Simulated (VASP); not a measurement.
# TiAu (P4mm) in VASP: a series of runs

The runs below take TiAu through single point, with PBEsol.

Program: VASP 6.6.1. These are calculated values, not measurements. Logs are shortened: lines on timing, memory, paths and dates and some standing lists are left out, and cuts for length are marked.

## Step 1: The cell of the first run

The structure is tetragonal, space group P4mm (No. 99). The conventional cell has a = 3.254 Å, b = 3.254 Å, c = 3.254 Å, α = 90.00°, β = 90.00°, γ = 90.00°. Within 3.6 Å of Ti (site symmetry 4mm) lie 8 Au at 2.76 to 2.88 Å and 6 Ti at 3.25 Å. Au (site symmetry 4mm) has 8 Ti at 2.76 to 2.88 Å and 6 Au at 3.25 Å within 3.6 Å.

## Step 2: Single point, PBEsol (all Ti atoms moved -0.100 Å, as atom 1 along Cartesian [0 1 0])

Contents of INCAR:

```
PREC = Accurate
ENCUT = 520
EDIFF = 1E-6
ISMEAR = 0
SIGMA = 0.15
LREAL = F
LASPH = T
NELM = 100
ALGO = Fast
ISIF = 2
LWAVE = F
LCHARG = F
GGA = PS
NBANDS = 18
```

Contents of KPOINTS:

```
regular mesh
0
Gamma
  14 14 14
```

Contents of POSCAR:

```
TiAu
1.0
    3.2540000000      0.0000000000      0.0000000000
    0.0000000000      3.2540000000      0.0000000000
    0.0000000000      0.0000000000      3.2540000000
Ti Au
1 1
Direct
    0.5000000000      0.4692685925      0.5000000000
    0.0000000000      0.0000000000      0.0000000000
```

Potentials or basis: VASP PAW PBE potentials, release 64 (Ti_sv, Au).

Launch:

```sh
$ cat potpaw_PBE.64/Ti_sv/POTCAR potpaw_PBE.64/Au/POTCAR > POTCAR
$ mpirun -np 1 vasp_std > vasp.out
```

OUTCAR:

```text
PREC = Accurate
   ENCUT = 520
   EDIFF = 1E-6
   ISMEAR = 0
   LREAL = F
   LASPH = T
   NELM = 100
   ISIF = 2
   GGA = PS

 ion  position               nearest neighbor table
   1  0.500  0.469  0.500-   2 2.76   2 2.76   2 2.76   2 2.76   2 2.88   2 2.88   2 2.88   2 2.88

   2  0.000  0.000  0.000-   1 2.76   1 2.76   1 2.76   1 2.76   1 2.88   1 2.88   1 2.88   1 2.88

  LATTYP: Found a simple cubic cell.
 ALAT       =     3.2540000000

  Lattice vectors:

 A1 = (   3.2540000000,   0.0000000000,   0.0000000000)
 A2 = (   0.0000000000,   3.2540000000,   0.0000000000)
 A3 = (   0.0000000000,   0.0000000000,   3.2540000000)

Analysis of symmetry for initial positions (statically):
=====================================================================
 Subroutine PRICEL returns:
 Original cell was already a primitive cell.

 Routine SETGRP: Setting up the symmetry group for a
 simple cubic supercell.

 Subroutine GETGRP returns: Found  8 space group operations
 (whereof  8 operations were pure point group operations)
 out of a pool of 48 trial point group operations.

The static configuration has the point symmetry C_4v.

Analysis of symmetry for dynamics (positions and initial velocities):
=====================================================================
 Subroutine PRICEL returns:
 Original cell was already a primitive cell.

 Routine SETGRP: Setting up the symmetry group for a
 simple cubic supercell.

 Subroutine GETGRP returns: Found  8 space group operations
 (whereof  8 operations were pure point group operations)
 out of a pool of 48 trial point group operations.

The dynamic configuration has the point symmetry C_4v.

 Subroutine INISYM returns: Found  8 space group operations
 (whereof  8 operations are pure point group operations),
 and found     1 'primitive' translations

----------------------------------------------------------------------------------------

                                     Primitive cell

  volume of cell :      34.4550

  direct lattice vectors                    reciprocal lattice vectors
     3.254000000  0.000000000  0.000000000     0.307314075  0.000000000  0.000000000
     0.000000000  3.254000000  0.000000000     0.000000000  0.307314075  0.000000000
     0.000000000  0.000000000  3.254000000     0.000000000  0.000000000  0.307314075

  length of vectors
     3.254000000  3.254000000  3.254000000     0.307314075  0.307314075  0.307314075

  position of ions in fractional coordinates (direct lattice)
     0.500000000  0.469268593  0.500000000
     0.000000000  0.000000000  0.000000000

  ion indices of the primitive-cell ions
   primitive index   ion index
                 1           1
                 2           2

----------------------------------------------------------------------------------------

 KPOINTS: regular mesh

Automatic generation of k-mesh.
 Grid dimensions read from file:
 generate k-points for:   14   14   14

 Generating k-lattice:

  Cartesian coordinates                     Fractional coordinates (reciprocal lattice)
     0.021951005  0.000000000  0.000000000     0.071428571  0.000000000  0.000000000
     0.000000000  0.021951005  0.000000000     0.000000000  0.071428571  0.000000000
     0.000000000  0.000000000  0.021951005     0.000000000  0.000000000  0.071428571

  Length of vectors
     0.021951005  0.021951005  0.021951005

  Shift w.r.t. Gamma in fractional coordinates (k-lattice)
     0.000000000  0.000000000  0.000000000

 Subroutine IBZKPT returns following result:
 ===========================================

 Found    288 irreducible k-points:

 Following reciprocal coordinates:
            Coordinates               Weight
  0.000000  0.000000  0.000000      1.000000
  0.071429  0.000000  0.000000      4.000000
  0.000000  0.071429  0.000000      2.000000
  0.142857  0.000000  0.000000      4.000000
  0.000000  0.142857  0.000000      2.000000
  0.214286  0.000000  0.000000      4.000000
[... 16 lines left out ...]
  0.071429  0.000000  0.214286      8.000000
  0.285714  0.071429  0.000000      8.000000
 [... further k-points ...]
   k-points           NKPTS =    288   k-points in BZ     NKDIM =    288   number of bands    NBANDS=     18
   number of dos      NEDOS =    301   number of ions     NIONS =      2
   total plane-waves  NPLWV =  13824
   dimension x,y,z NGX =    24 NGY =   24 NGZ =   24
   dimension x,y,z NGXF=    48 NGYF=   48 NGZF=   48
   ions per type =               1   1
   NGX,Y,Z   is equivalent  to a cutoff of  12.26, 12.26, 12.26 a.u.
   NGXF,Y,Z  is equivalent  to a cutoff of  24.52, 24.52, 24.52 a.u.
 SYSTEM =  unknown system
   PREC   = accura    normal or accurate (medium, high low for compatibility)
   ISTART =      0    job   : 0-new  1-cont  2-samecut
   ICHARG =      2    charge: 1-file 2-atom 10-const
   ISPIN  =      1    spin polarized calculation?
   LNONCOLLINEAR =      F non collinear calculations
   LSORBIT =      F    spin-orbit coupling
   LASPH  =      T    aspherical Exc in radial PAW
   ENCUT  =  520.0 eV  38.22 Ry    6.18 a.u.   6.05  6.05  6.05*2*pi/ulx,y,z
   NELM   =    100;   NELMIN=  2; NELMDL= -5     # of ELM steps
   EDIFF  = 0.1E-05   stopping-criterion for ELM
   LREAL  =      F    real-space projection
   EDIFFG = 0.1E-04   stopping-criterion for IOM
   NSW    =      0    number of steps for IOM
   IBRION =     -1    ionic relax: 0-MD 1-quasi-New 2-CG
   NFREE  =      0    steps in history (QN), initial steepest desc. (CG)
   ISIF   =      2    stress and relaxation
   ISYM   =      2    0-nonsym 1-usesym 2-fastsym
   POTIM  = 0.5000    time-step for ionic-motion
   TEBEG  =    0.0;   TEEND  =   0.0 temperature during run
   PSTRESS=    0.0 pullay stress
   NELECT =      23.0000    total number of electrons
   NUPDOWN=      -1.0000    fix difference up-down
   EMIN   =  10.00;   EMAX   =-10.00  energy-range for DOS
   EFERMI =   0.00;   METHOD = LEGACY
   ISMEAR =     0;   SIGMA  =   0.15  broadening in eV -4-tet -1-fermi 0-gaus
   EFERMI_NEDOS =   21; number of points for ismear=-14 and -15
   IALGO  =     68    algorithm
   IMIX   =      4    mixing-type and parameters
     AMIX     =   0.40;   BMIX     =  1.00
     AMIX_MAG =   1.60;   BMIX_MAG =  1.00
  volume/ion in A,a.u.               =      17.23       116.26
  Fermi-wavevector in a.u.,A,eV,Ry     =   1.430759  2.703743 27.852106  2.047072
  Thomas-Fermi vector in A             =   2.550570
   LORBIT       =      0    0 simple, 1 ext, 2 COOP (PROOUT), +10 PAW based schemes
   GGA     = PS    functional components
   LHFCALC =     F    Hartree Fock is set to
   AEXX    =    0.0000 exact exchange contribution
   IVDW    =     0    specifies the selected vdW correction
   LEPSILON=     F    determine dielectric tensor
   LRPA    =     F    only Hartree local field effects (RPA)
 non-spin polarized calculation
 RMM-DIIS sequential band-by-band and
 Gauss-broadening in eV      SIGMA  =   0.15
  energy-cutoff  :      520.00
  volume of cell :       34.46
 maximum number of plane-waves:       952
   NGX = 13   NGY = 13   NGZ = 13

 number of electron      23.0000001 magnetization

 Free energy of the ion-electron system (eV)
  ---------------------------------------------------
  ext. energy  EPLUGINS =         0.00000000
  ---------------------------------------------------
  free energy    TOTEN  =       -12.92770912 eV

  energy without entropy =      -12.88592431  energy(sigma->0) =      -12.90681672

 E-fermi :   9.1643     XC(G=0): -12.2590

 val. band max:        9.1551785687   @ k =   0.2143   0.1429   0.0714
 cond. band min:       9.1644881006   @ k =   0.2857   0.1429   0.1429
 fundamental gap:      0.0093095319
 Fermi energy:         9.1643442302

 k-point     1 :       0.0000    0.0000    0.0000
  band No.  band energies     occupation
      1     -48.0863      2.00000
      2     -24.3660      2.00000
      3     -24.3660      2.00000
      4     -24.3545      2.00000
      5       0.4846      2.00000
      6       2.9323      2.00000
[... 10 lines left out ...]
     17      15.8593      0.00000
     18      15.9412      0.00000

 k-point     2 :       0.0714    0.0000    0.0000
  band No.  band energies     occupation
      1     -48.0858      2.00000
      2     -24.3726      2.00000
      3     -24.3657      2.00000
      4     -24.3541      2.00000
      5       0.5741      2.00000
      6       2.9711      2.00000
[... 10 lines left out ...]
     17      16.1083      0.00000
     18      16.1781      0.00000

 k-point     3 :       0.0000    0.0714    0.0000
  band No.  band energies     occupation
      1     -48.0858      2.00000
      2     -24.3656      2.00000
      3     -24.3656      2.00000
      4     -24.3611      2.00000
      5       0.5739      2.00000
      6       2.9581      2.00000
[... 10 lines left out ...]
     17      16.1065      0.00000
     18      16.1065      0.00000

 k-point     4 :       0.1429    0.0000    0.0000
  band No.  band energies     occupation
      1     -48.0842      2.00000
      2     -24.3910      2.00000
      3     -24.3646      2.00000
      4     -24.3530      2.00000
      5       0.8352      2.00000
      6       3.0486      2.00000
[... 375 lines left out ...]
      4     -24.3626      2.00000
      5       1.3213      2.00000
      6       3.1825      2.00000
[... 10 lines left out ...]
     17      17.1400      0.00000
     18      17.8530      0.00000

 k-point    23 :       0.0714    0.0000    0.2143
  band No.  band energies     occupation
      1     -48.0815      2.00000
      2     -24.4168      2.00000
      3     -24.3694      2.00000
      4     -24.3510      2.00000
      5       1.3227      2.00000
      6       3.1983      2.00000
[... 10 lines left out ...]
     17      17.1484      0.00000
     18      17.8722      0.00000

 k-point    24 :       0.2857    0.0714    0.0000
  band No.  band energies     occupation
      1     -48.0790      2.00000
      2     -24.4458      2.00000
      3     -24.3610      2.00000
      4     -24.3558      2.00000
      5       1.8125      2.00000
      6       3.3233      2.00000
[... 10 lines left out ...]
     17      18.1369      0.00000
     18      18.9553      0.00000

 [... further k-points ...]
[... 5 lines left out ...]
  --------------------------------------------------------------------------------------
  -------------------------------------------------------------------------------------
  Total       -0.9994162     -1.0206927     -0.9994162      0.0000000     -0.0000000      0.0000000
  in kB      -46.4733852    -47.4627553    -46.4733852      0.0000000     -0.0000000      0.0000000
  external PRESSURE =     -46.8031752 kB  Pullay stress =       0.0000000 kB

 VOLUME and BASIS-vectors are now :
 -----------------------------------------------------------------------------
  energy-cutoff  :      520.00
  volume of cell :       34.46
      direct lattice vectors                 reciprocal lattice vectors
     3.254000000  0.000000000  0.000000000     0.307314075  0.000000000  0.000000000
     0.000000000  3.254000000  0.000000000     0.000000000  0.307314075  0.000000000
     0.000000000  0.000000000  3.254000000     0.000000000  0.000000000  0.307314075

 POSITION                                       TOTAL-FORCE (eV/Angst)
 -----------------------------------------------------------------------------------
      1.62700      1.52700      1.62700         0.000000      0.241411     -0.000000
      0.00000      0.00000      0.00000        -0.000000     -0.241411      0.000000
 -----------------------------------------------------------------------------------
    total drift:                                0.000000      0.000077     -0.000000

  FREE ENERGIE OF THE ION-ELECTRON SYSTEM (eV)
  ---------------------------------------------------
  free  energy   TOTEN  =       -12.9277091228 eV

  energy  without entropy=      -12.8859243076  energy(sigma->0) =      -12.90681672
```

Wall time 91 s (1 thread of Intel Xeon 6975P-C (Granite Rapids), shared host); peak memory 0.29 GiB.

What came out:

```
Free energy   : -12.9277 eV
Pressure      : -4.7 GPa
Largest force : 0.241 eV/Å
```

Forces on the atoms (eV/Å):
```
Ti   0.000  0.241  0.000
Au   0.000 -0.241  0.000
```

Levels at points of the mesh, in eV from the Fermi level:
```csv
k point,band 8,band 9,band 10,band 11,band 12,band 13,band 14,band 15,band 16,band 17
"(0.00, 0.00, 0.00)",-4.37,-4.35,-4.35,0.23,0.29,1.94,1.94,1.96,6.69,6.69
"(0.50, 0.00, 0.00)",-4.76,-4.08,-3.87,-2.42,-0.74,0.27,0.29,1.45,2.58,12.51
"(0.00, 0.50, 0.00)",-4.74,-4.09,-3.88,-2.41,-0.76,0.26,0.26,1.44,2.61,12.85
"(0.50, 0.50, 0.00)",-5.17,-3.33,-2.07,-0.35,-0.33,0.74,1.93,1.94,2.14,4.97
"(0.50, 0.00, 0.50)",-5.15,-3.33,-2.10,-0.32,-0.32,0.68,1.89,1.89,2.14,4.97
"(0.50, 0.50, 0.50)",-3.29,-3.28,-1.92,-1.89,-1.89,2.19,2.20,2.31,7.24,7.25
```

Caveat: the cell differs from its parent crystal (all Ti atoms moved -0.100 Å, as atom 1 along Cartesian [0 1 0]); the PAW data sets were made with another functional, which shifts forces and pressure a little; spin-orbit coupling is left out, which moves the levels of the heavy elements.

(Part 1 of 2 ends here.)
